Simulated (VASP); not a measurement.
# AlCd3 (I4/mmm) in VASP: single point with PBEsol

Aim: the single point of AlCd3 with PBEsol.

Program: VASP 6.6.1. These are calculated values, not measurements. Logs are shortened: lines on timing, memory, paths and dates and some standing lists are left out, and cuts for length are marked.

## (1) The cell of the first run

It takes space group I4/mmm (No. 139, tetragonal). Conventional cell: a = 4.452 Å, b = 4.452 Å, c = 9.329 Å, α = 90.00°, β = 90.00°, γ = 90.00°. Within 4.1 Å of Al (site symmetry 4/mmm) lie 12 Cd at 3.15 to 3.22 Å. Cd (site symmetry -4m2) has 8 Cd at 3.15 to 3.22 Å and 4 Al at 3.22 Å within 4.1 Å. Within 4.1 Å of Cd (site symmetry 4/mmm) lie 4 Al at 3.15 Å and 8 Cd at 3.22 Å.

## (2) Single point, PBEsol (strained)

The input, INCAR:

```
SYSTEM = AlCd3
PREC = Accurate
ENCUT = 520
EDIFF = 1E-6
ISMEAR = 0
SIGMA = 0.1
LREAL = .False.
LASPH = .True.
NELM = 100
ALGO = Normal
ISIF = 2
LWAVE = .False.
LCHARG = .False.
GGA = PS
NBANDS = 28
```

The input, KPOINTS:

```
regular mesh
0
Gamma
  14 14 14
  0 0 0
```

The input, POSCAR:

```
AlCd3
1.0
   -2.2259688406      2.2259688406      4.6646792881
    2.2259688406     -2.2259688406      4.6646792881
    2.2259688406      2.2259688406     -4.6646792881
Al Cd
1 3
Direct
    0.0000000000      0.0000000000      0.0000000000
    0.7500000000      0.2500000000      0.5000000000
    0.2500000000      0.7500000000      0.5000000000
    0.5000000000      0.5000000000      0.0000000000
```

Potentials or basis: VASP PAW PBE potentials, release 64 (Al, Cd).

Command:

```console
cat potpaw_PBE.64/Al/POTCAR potpaw_PBE.64/Cd/POTCAR > POTCAR
mpirun -np 1 vasp_std > vasp.out
```

OUTCAR:

```text
SYSTEM = AlCd3
   PREC = Accurate
   ENCUT = 520
   EDIFF = 1E-6
   ISMEAR = 0
   LREAL = .False.
   LASPH = .True.
   NELM = 100
   ISIF = 2
   GGA = PS

 ion  position               nearest neighbor table
   1  0.000  0.000  0.000-   4 3.15   4 3.15   4 3.15   4 3.15   3 3.22   2 3.22   3 3.22   3 3.22
                             2 3.22   2 3.22   3 3.22   2 3.22
   2  0.750  0.250  0.500-   3 3.15   3 3.15   3 3.15   3 3.15   4 3.22   1 3.22   4 3.22   1 3.22
                             4 3.22   4 3.22   1 3.22   1 3.22
   3  0.250  0.750  0.500-   2 3.15   2 3.15   2 3.15   2 3.15   4 3.22   1 3.22   4 3.22   4 3.22
                             1 3.22   1 3.22   4 3.22   1 3.22
   4  0.500  0.500  0.000-   1 3.15   1 3.15   1 3.15   1 3.15   3 3.22   2 3.22   3 3.22   2 3.22
                             3 3.22   3 3.22   2 3.22   2 3.22

  LATTYP: Found a body centered tetragonal cell.
 ALAT       =     4.4519376812
 C/A-ratio  =     2.0955725898

  Lattice vectors:

 A1 = (  -2.2259688406,   2.2259688406,   4.6646792881)
 A2 = (   2.2259688406,  -2.2259688406,   4.6646792881)
 A3 = (   2.2259688406,   2.2259688406,  -4.6646792881)

Analysis of symmetry for initial positions (statically):
=====================================================================
 Subroutine PRICEL returns:
 Original cell was already a primitive cell.

 Routine SETGRP: Setting up the symmetry group for a
 body centered tetragonal supercell.

 Subroutine GETGRP returns: Found 16 space group operations
 (whereof 16 operations were pure point group operations)
 out of a pool of 16 trial point group operations.

The static configuration has the point symmetry D_4h.

Analysis of symmetry for dynamics (positions and initial velocities):
=====================================================================
 Subroutine PRICEL returns:
 Original cell was already a primitive cell.

 Routine SETGRP: Setting up the symmetry group for a
 body centered tetragonal supercell.

 Subroutine GETGRP returns: Found 16 space group operations
 (whereof 16 operations were pure point group operations)
 out of a pool of 16 trial point group operations.

The dynamic configuration has the point symmetry D_4h.

 Subroutine INISYM returns: Found 16 space group operations
 (whereof 16 operations are pure point group operations),
 and found     1 'primitive' translations

----------------------------------------------------------------------------------------

                                     Primitive cell

  volume of cell :      92.4528
[... 90 lines left out ...]
   LASPH  =      T    aspherical Exc in radial PAW
   ENCUT  =  520.0 eV  38.22 Ry    6.18 a.u.  10.46 10.46 10.46*2*pi/ulx,y,z
   NELM   =    100;   NELMIN=  2; NELMDL= -5     # of ELM steps
   EDIFF  = 0.1E-05   stopping-criterion for ELM
   LREAL  =      F    real-space projection
   EDIFFG = 0.1E-04   stopping-criterion for IOM
   NSW    =      0    number of steps for IOM
   IBRION =     -1    ionic relax: 0-MD 1-quasi-New 2-CG
   NFREE  =      0    steps in history (QN), initial steepest desc. (CG)
   ISIF   =      2    stress and relaxation
   ISYM   =      2    0-nonsym 1-usesym 2-fastsym
   POTIM  = 0.5000    time-step for ionic-motion
   TEBEG  =    0.0;   TEEND  =   0.0 temperature during run
   PSTRESS=    0.0 pullay stress
   NELECT =      39.0000    total number of electrons
   NUPDOWN=      -1.0000    fix difference up-down
   EMIN   =  10.00;   EMAX   =-10.00  energy-range for DOS
   EFERMI =   0.00;   METHOD = LEGACY
   ISMEAR =     0;   SIGMA  =   0.10  broadening in eV -4-tet -1-fermi 0-gaus
   EFERMI_NEDOS =   21; number of points for ismear=-14 and -15
   IALGO  =     38    algorithm
   IMIX   =      4    mixing-type and parameters
     AMIX     =   0.40;   BMIX     =  1.00
     AMIX_MAG =   1.60;   BMIX_MAG =  1.00
  volume/ion in A,a.u.               =      23.11       155.98
  Fermi-wavevector in a.u.,A,eV,Ry     =   1.227787  2.320181 20.510253  1.507461
  Thomas-Fermi vector in A             =   2.362737
   LORBIT       =      0    0 simple, 1 ext, 2 COOP (PROOUT), +10 PAW based schemes
   GGA     = PS    functional components
   LHFCALC =     F    Hartree Fock is set to
   AEXX    =    0.0000 exact exchange contribution
   IVDW    =     0    specifies the selected vdW correction
   LEPSILON=     F    determine dielectric tensor
   LRPA    =     F    only Hartree local field effects (RPA)
 non-spin polarized calculation
 Gauss-broadening in eV      SIGMA  =   0.10
  energy-cutoff  :      520.00
  volume of cell :       92.45
 maximum number of plane-waves:      2525
 NGX is ok and might be reduce to    42
   NGX = 21   NGY = 21   NGZ = 21

 number of electron      39.0000015 magnetization

 Free energy of the ion-electron system (eV)
  ---------------------------------------------------
  ext. energy  EPLUGINS =         0.00000000
  ---------------------------------------------------
  free energy    TOTEN  =        -7.06665812 eV

  energy without entropy =       -7.05953565  energy(sigma->0) =       -7.06309688

 E-fermi :   2.8977     XC(G=0): -10.4186

 val. band max:        2.8931379869   @ k =   0.2143   0.2143   0.1429
 cond. band min:       2.9014367363   @ k =  -0.2143   0.4286   0.1429
 fundamental gap:      0.0082987494
 Fermi energy:         2.8976772900

 k-point     1 :       0.0000    0.0000    0.0000
  band No.  band energies     occupation
      1      -6.3745      2.00000
      2      -6.2684      2.00000
      3      -6.2129      2.00000
      4      -5.9635      2.00000
      5      -5.9635      2.00000
      6      -5.9303      2.00000
[... 733 lines left out ...]
     27       9.2757      0.00000
     28       9.7980      0.00000

 [... further k-points ...]
[... 5 lines left out ...]
  --------------------------------------------------------------------------------------
  -------------------------------------------------------------------------------------
  Total       -2.9680591     -2.9680591     -3.9710867      0.0000000      0.0000000      0.0000000
  in kB      -51.4355267    -51.4355267    -68.8176771      0.0000000      0.0000000      0.0000000
  external PRESSURE =     -57.2295768 kB  Pullay stress =       0.0000000 kB

 VOLUME and BASIS-vectors are now :
 -----------------------------------------------------------------------------
  energy-cutoff  :      520.00
  volume of cell :       92.45
      direct lattice vectors                 reciprocal lattice vectors
    -2.225968841  2.225968841  4.664679288     0.000000000  0.224621293  0.107188505
     2.225968841 -2.225968841  4.664679288     0.224621293  0.000000000  0.107188505
     2.225968841  2.225968841 -4.664679288     0.224621293  0.224621293  0.000000000

 POSITION                                       TOTAL-FORCE (eV/Angst)
 -----------------------------------------------------------------------------------
      0.00000      0.00000      0.00000        -0.000000     -0.000000      0.000000
      0.00000      2.22597      2.33234         0.000000     -0.000000      0.000000
      2.22597      0.00000      2.33234         0.000000      0.000000     -0.000000
      0.00000      0.00000      4.66468        -0.000000     -0.000000      0.000000
 -----------------------------------------------------------------------------------
    total drift:                               -0.000000      0.000000      0.000000

  FREE ENERGIE OF THE ION-ELECTRON SYSTEM (eV)
  ---------------------------------------------------
  free  energy   TOTEN  =        -7.0666581195 eV

  energy  without entropy=       -7.0595356502  energy(sigma->0) =       -7.06309688
```

stdout:

```text
POSCAR found type information on POSCAR AlCd
 POSCAR found :  2 types and       4 ions
 scaLAPACK will be used
 -----------------------------------------------------------------------------
|                                                                             |
|                                                                             |
|     You enforced a specific xc type in the INCAR file but a different       |
|     I HOPE YOU KNOW WHAT YOU ARE DOING!                                     |
|                                                                             |
 -----------------------------------------------------------------------------

 LDA part: xc-table for (Slater+PW92), standard interpolation
 POSCAR, INCAR and KPOINTS ok, starting setup
 FFT: planning ... GRIDC
 FFT: planning ... GRID_SOFT
 FFT: planning ... GRID
 WAVECAR not read
 entering main loop
```

Run time: 3.7 min. Hardware: 1 thread of Intel Xeon 6975P-C (Granite Rapids), shared host; peak memory 0.63 GiB.

What came out:

```yaml
Free_energy: -7.0667 eV
Pressure: -5.7 GPa
```

Caveat: the cell differs from its parent crystal (strained); the PAW data sets were made with another functional, which shifts forces and pressure a little.
